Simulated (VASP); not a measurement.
CaMg2, 6 atoms in the cell. The typed cell holds 6 atoms: a = 3.445 Å, b = 3.445 Å, c = 16.887 Å, α = 90.00°, β = 90.00°, γ = 120.00°. The cell comes from a database or a generator and needn't be the stable form of this composition. The cell isn't the ideal one: atoms moved at random, drawn with an rms of 0.05 Å.

* Program: VASP 6.6.1
* Task: single point
* Functional: PBE
* Potentials or basis: VASP PAW PBE potentials, release 64 (Ca_sv, Mg)
* Cutoff: 520 eV
* k mesh: 9 × 9 × 2
* Occupations: fermi-dirac, width 0.05 eV
* Spin: no spin polarisation
* Further INCAR settings: ALGO = Normal; EDIFF = 1e-07; NBANDS = 23

Potentials or basis: VASP PAW PBE potentials, release 64 (Ca_sv, Mg).

Launch:

```sh
$ cat potpaw_PBE.64/Ca_sv/POTCAR potpaw_PBE.64/Mg/POTCAR > POTCAR
$ mpirun -np 1 vasp_std > vasp.out
```

Hardware: 1 thread of AMD EPYC 7R43 64-Core Processor (Zen 3) (shared host).

How long does it take, and how much memory?

Run time: 8.9 min on 1 thread of AMD EPYC 7R43 64-Core Processor (Zen 3), on a shared host, peak memory 0.47 GiB. Counts: scf iterations 18, k points 82.
